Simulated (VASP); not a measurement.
# MnO in VASP: a series of runs

MnO is run at these levels: PBE; tasks: single point.

Everything below comes from runs of VASP 6.6.1. Logs are shortened: lines on timing, memory, paths and dates and some standing lists are left out, and cuts for length are marked.

**1. The cell of the first run**

The cell holds a wire or tube with vacuum around it, 2 atoms: a = 9.000 Å, b = 9.300 Å, c = 3.998 Å, α = 90.00°, β = 90.00°, γ = 90.00°.

**2. Single point, PBE, collinear spin, ferromagnetic start**

Contents of INCAR:

```
PREC     = Accurate       # precision mode
ENCUT    = 520            # plane-wave cutoff, eV
EDIFF    = 1E-6           # SCF threshold, eV
ISMEAR   = 0              # smearing method
SIGMA    = 0.05           # smearing width, eV
LREAL    = F              # projectors in reciprocal space
LASPH    = T              # aspherical terms in the spheres
NELM     = 150            # most SCF steps
ALGO     = Normal         # electronic algorithm
ISIF     = 2              # what is computed and relaxed
LWAVE    = F              # write WAVECAR
LCHARG   = F              # write CHGCAR
ISPIN    = 2              # spin polarisation
MAGMOM   = 4.44 0.5       # initial moments
LORBIT   = 11             # projections on sites
LMAXMIX  = 4              # l up to which the mixer works
GGA      = PE             # functional
NBANDS   = 20             # bands
```

Contents of KPOINTS:

```
regular mesh
0
Gamma
  1 1 16
```

Contents of POSCAR:

```
MnO
1.0
    9.0000000000      0.0000000000      0.0000000000
    0.0000000000      9.3000000000      0.0000000000
    0.0000000000      0.0000000000      3.9983954491
Mn O
1 1
Direct
    0.5000000000      0.5000000000      0.0000000000
    0.5000000000      0.5000000000      0.4650000000
```

Potentials or basis: VASP PAW PBE potentials, release 64 (Mn_pv, O).

The run is started by

```
$ cat potpaw_PBE.64/Mn_pv/POTCAR potpaw_PBE.64/O/POTCAR > POTCAR
$ mpirun -np 1 vasp_std > vasp.out
```

OUTCAR:

```text
PREC = Accurate
   ENCUT = 520
   EDIFF = 1E-6
   ISMEAR = 0
   LREAL = F
   LASPH = T
   NELM = 150
   ISIF = 2
   ISPIN = 2
   LORBIT = 11
   GGA = PE

 ion  position               nearest neighbor table
   1  0.500  0.500  0.000-   2 1.86   2 2.14
   2  0.500  0.500  0.465-   1 1.86   1 2.14

  LATTYP: Found a simple orthorhombic cell.
 ALAT       =     3.9983954491
 B/A-ratio  =     2.2509029221
 C/A-ratio  =     2.3259330195

  Lattice vectors:

 A1 = (   0.0000000000,   0.0000000000,   3.9983954491)
 A2 = (   9.0000000000,   0.0000000000,   0.0000000000)
 A3 = (   0.0000000000,   9.3000000000,   0.0000000000)

Analysis of symmetry for initial positions (statically):
=====================================================================
 Subroutine PRICEL returns:
 Original cell was already a primitive cell.

 Routine SETGRP: Setting up the symmetry group for a
 simple orthorhombic supercell.

 Subroutine GETGRP returns: Found  4 space group operations
 (whereof  4 operations were pure point group operations)
 out of a pool of  8 trial point group operations.

The static configuration has the point symmetry C_2v.

Analysis of symmetry for dynamics (positions and initial velocities):
=====================================================================
 Subroutine PRICEL returns:
 Original cell was already a primitive cell.

 Routine SETGRP: Setting up the symmetry group for a
 simple orthorhombic supercell.

 Subroutine GETGRP returns: Found  4 space group operations
 (whereof  4 operations were pure point group operations)
 out of a pool of  8 trial point group operations.

The dynamic configuration has the point symmetry C_2v.

Analysis of structural, dynamic, and magnetic symmetry:
=====================================================================
 Subroutine PRICEL returns:
 Original cell was already a primitive cell.

 Routine SETGRP: Setting up the symmetry group for a
 simple orthorhombic supercell.

 Subroutine GETGRP returns: Found  4 space group operations
 (whereof  4 operations were pure point group operations)
 out of a pool of  8 trial point group operations.

The overall configuration has the point symmetry C_2v.

 Subroutine INISYM returns: Found  4 space group operations
 (whereof  4 operations are pure point group operations),
 and found     1 'primitive' translations

----------------------------------------------------------------------------------------

                                     Primitive cell

  volume of cell :     334.6657

  direct lattice vectors                    reciprocal lattice vectors
     9.000000000  0.000000000  0.000000000     0.111111111  0.000000000  0.000000000
     0.000000000  9.300000000  0.000000000     0.000000000  0.107526882  0.000000000
     0.000000000  0.000000000  3.998395449     0.000000000  0.000000000  0.250100325

  length of vectors
     9.000000000  9.300000000  3.998395449     0.111111111  0.107526882  0.250100325

  position of ions in fractional coordinates (direct lattice)
     0.500000000  0.500000000  0.000000000
     0.500000000  0.500000000  0.465000000

  ion indices of the primitive-cell ions
   primitive index   ion index
                 1           1
                 2           2

----------------------------------------------------------------------------------------

 KPOINTS: regular mesh

Automatic generation of k-mesh.
 Grid dimensions read from file:
 generate k-points for:    1    1   16

 Generating k-lattice:

  Cartesian coordinates                     Fractional coordinates (reciprocal lattice)
     0.111111111  0.000000000  0.000000000     1.000000000  0.000000000  0.000000000
     0.000000000  0.107526882  0.000000000     0.000000000  1.000000000  0.000000000
     0.000000000  0.000000000  0.015631270     0.000000000  0.000000000  0.062500000

  Length of vectors
     0.111111111  0.107526882  0.015631270

  Shift w.r.t. Gamma in fractional coordinates (k-lattice)
     0.000000000  0.000000000  0.000000000

 Subroutine IBZKPT returns following result:
 ===========================================

 Found      9 irreducible k-points:

 Following reciprocal coordinates:
            Coordinates               Weight
  0.000000  0.000000  0.000000      1.000000
  0.000000  0.000000  0.062500      2.000000
  0.000000  0.000000  0.125000      2.000000
  0.000000  0.000000  0.187500      2.000000
  0.000000  0.000000  0.250000      2.000000
  0.000000  0.000000  0.312500      2.000000
  0.000000  0.000000  0.375000      2.000000
  0.000000  0.000000  0.437500      2.000000
  0.000000  0.000000  0.500000      1.000000
   k-points           NKPTS =      9   k-points in BZ     NKDIM =      9   number of bands    NBANDS=     20
   number of dos      NEDOS =    301   number of ions     NIONS =      2
   total plane-waves  NPLWV = 147000
   dimension x,y,z NGX =    70 NGY =   70 NGZ =   30
   dimension x,y,z NGXF=   140 NGYF=  140 NGZF=   60
   ions per type =               1   1
   NGX,Y,Z   is equivalent  to a cutoff of  12.93, 12.51, 12.47 a.u.
   NGXF,Y,Z  is equivalent  to a cutoff of  25.86, 25.03, 24.95 a.u.
 SYSTEM =  unknown system
   PREC   = accura    normal or accurate (medium, high low for compatibility)
   ISTART =      0    job   : 0-new  1-cont  2-samecut
   ICHARG =      2    charge: 1-file 2-atom 10-const
   ISPIN  =      2    spin polarized calculation?
   LNONCOLLINEAR =      F non collinear calculations
   LSORBIT =      F    spin-orbit coupling
   LASPH  =      T    aspherical Exc in radial PAW
   ENCUT  =  520.0 eV  38.22 Ry    6.18 a.u.  16.73 17.29  7.43*2*pi/ulx,y,z
   NELM   =    150;   NELMIN=  2; NELMDL= -5     # of ELM steps
   EDIFF  = 0.1E-05   stopping-criterion for ELM
   LREAL  =      F    real-space projection
   EDIFFG = 0.1E-04   stopping-criterion for IOM
   NSW    =      0    number of steps for IOM
   IBRION =     -1    ionic relax: 0-MD 1-quasi-New 2-CG
   NFREE  =      0    steps in history (QN), initial steepest desc. (CG)
   ISIF   =      2    stress and relaxation
   ISYM   =      2    0-nonsym 1-usesym 2-fastsym
   POTIM  = 0.5000    time-step for ionic-motion
   TEBEG  =    0.0;   TEEND  =   0.0 temperature during run
   PSTRESS=    0.0 pullay stress
   NELECT =      19.0000    total number of electrons
   NUPDOWN=      -1.0000    fix difference up-down
   EMIN   =  10.00;   EMAX   =-10.00  energy-range for DOS
   EFERMI =   0.00;   METHOD = LEGACY
   ISMEAR =     0;   SIGMA  =   0.05  broadening in eV -4-tet -1-fermi 0-gaus
   EFERMI_NEDOS =   21; number of points for ismear=-14 and -15
   IALGO  =     38    algorithm
   IMIX   =      4    mixing-type and parameters
     AMIX     =   0.40;   BMIX     =  1.00
     AMIX_MAG =   1.60;   BMIX_MAG =  1.00
  volume/ion in A,a.u.               =     167.33      1129.22
  Fermi-wavevector in a.u.,A,eV,Ry     =   0.629200  1.189016  5.386453  0.395893
  Thomas-Fermi vector in A             =   1.691408
   LORBIT       =     11    0 simple, 1 ext, 2 COOP (PROOUT), +10 PAW based schemes
   GGA     = PE    functional components
   LHFCALC =     F    Hartree Fock is set to
   AEXX    =    0.0000 exact exchange contribution
   IVDW    =     0    specifies the selected vdW correction
   LEPSILON=     F    determine dielectric tensor
   LRPA    =     F    only Hartree local field effects (RPA)
 spin polarized calculation
 Gauss-broadening in eV      SIGMA  =   0.05
  energy-cutoff  :      520.00
  volume of cell :      334.67
 maximum number of plane-waves:      9057
 NGX is ok and might be reduce to    70
   NGX = 33   NGY = 35   NGZ = 15

 number of electron      19.0000004 magnetization       5.0000019

 Free energy of the ion-electron system (eV)
  ---------------------------------------------------
  ext. energy  EPLUGINS =         0.00000000
  ---------------------------------------------------
  free energy    TOTEN  =       -14.54246388 eV

  energy without entropy =      -14.54246388  energy(sigma->0) =      -14.54246388

 E-fermi :  -3.3533     XC(G=0):  -1.9454

 val. band max:       -3.7524289439   @ k =   0.0000   0.0000   0.5000
 cond. band min:      -2.5239566641   @ k =   0.0000   0.0000   0.0000
 fundamental gap:      1.2284722798
 Fermi energy:        -3.3532760120

 spin component 1

 k-point     1 :       0.0000    0.0000    0.0000
  band No.  band energies     occupation
      1     -54.3062      1.00000
      2     -54.3062      1.00000
      3     -53.8272      1.00000
      4     -20.3963      1.00000
      5      -6.6151      1.00000
      6      -6.6150      1.00000
[... 12 lines left out ...]
     19       2.7417      0.00000
     20       2.7880      0.00000
[... 162 lines left out ...]
 k-point     9 :       0.0000    0.0000    0.5000
  band No.  band energies     occupation
      1     -54.3061      1.00000
      2     -54.3061      1.00000
      3     -53.8298      1.00000
      4     -20.0748      1.00000
      5      -8.9986      1.00000
      6      -7.3167      1.00000
[... 12 lines left out ...]
     19       3.5152      0.00000
     20       3.6214      0.00000
 Fermi energy:        -3.3532760120

 spin component 2

 k-point     1 :       0.0000    0.0000    0.0000
  band No.  band energies     occupation
      1     -49.6344      1.00000
      2     -49.6343      1.00000
      3     -49.4455      1.00000
      4     -20.1054      1.00000
      5      -6.2382      1.00000
      6      -5.1933      1.00000
[... 12 lines left out ...]
     19       3.1925      0.00000
     20       3.2018      0.00000
[... 162 lines left out ...]
 k-point     9 :       0.0000    0.0000    0.5000
  band No.  band energies     occupation
      1     -49.6342      1.00000
      2     -49.6341      1.00000
      3     -49.4499      1.00000
      4     -19.8032      1.00000
      5      -8.0844      1.00000
      6      -5.6697      1.00000
[... 12 lines left out ...]
     19       3.9223      0.00000
     20       3.9618      0.00000

------------------------ aborting loop because EDIFF is reached ----------------------------------------

  FORCE on cell =-STRESS in cart. coord.  units (eV):
  Direction    XX          YY          ZZ          XY          YZ          ZX
  --------------------------------------------------------------------------------------
  -------------------------------------------------------------------------------------
  Total       -0.0245672     -0.0227523     -9.4894412      0.0000000      0.0000000      0.0000000
  in kB       -0.1176130     -0.1089242    -45.4297155      0.0000000      0.0000000      0.0000000
  external PRESSURE =     -15.2187509 kB  Pullay stress =       0.0000000 kB

 VOLUME and BASIS-vectors are now :
 -----------------------------------------------------------------------------
  energy-cutoff  :      520.00
  volume of cell :      334.67
      direct lattice vectors                 reciprocal lattice vectors
     9.000000000  0.000000000  0.000000000     0.111111111  0.000000000  0.000000000
     0.000000000  9.300000000  0.000000000     0.000000000  0.107526882  0.000000000
     0.000000000  0.000000000  3.998395449     0.000000000  0.000000000  0.250100325

 POSITION                                       TOTAL-FORCE (eV/Angst)
 -----------------------------------------------------------------------------------
      4.50000      4.65000      0.00000         0.000000      0.000000     -0.577424
      4.50000      4.65000      1.85925         0.000000      0.000000      0.577424
 -----------------------------------------------------------------------------------
    total drift:                                0.000000      0.000000     -0.000591

  FREE ENERGIE OF THE ION-ELECTRON SYSTEM (eV)
  ---------------------------------------------------
  free  energy   TOTEN  =       -14.5424638783 eV

  energy  without entropy=      -14.5424638783  energy(sigma->0) =      -14.54246388

 total charge

# of ion       s       p       d       tot
------------------------------------------
    1        0.252   6.147   4.888  11.287
    2        1.551   3.361   0.000   4.912
--------------------------------------------------
tot          1.804   9.508   4.888  16.200

 magnetization (x)

# of ion       s       p       d       tot
------------------------------------------
    1        0.120   0.022   4.163   4.306
    2       -0.000   0.125   0.000   0.125
--------------------------------------------------
tot          0.120   0.148   4.163   4.431
```

Run time: 1.7 min. Hardware: 1 thread of Intel Xeon Platinum 8488C (Sapphire Rapids), shared host; peak memory 0.52 GiB.

What came out:

```
Free energy                                           : -14.5425 eV
Largest force                                         : 0.577 eV/Å
Band gap on the k mesh                                : 1.23 eV (least direct gap 1.48 eV)
Net moment                                            : 5.00 μB per cell
Site moments                                          : Mn +4.31; O +0.12 μB
Valence electrons inside the program's atomic spheres : Mn 11.29; O 4.91
```

Forces on the atoms (eV/Å):
```
Mn   0.000  0.000 -0.577
O    0.000  0.000  0.577
```

Caveat: only a ferromagnetic start was run, and an antiferromagnetic order may lie lower in energy.

(Part 1 of 2 ends here.)
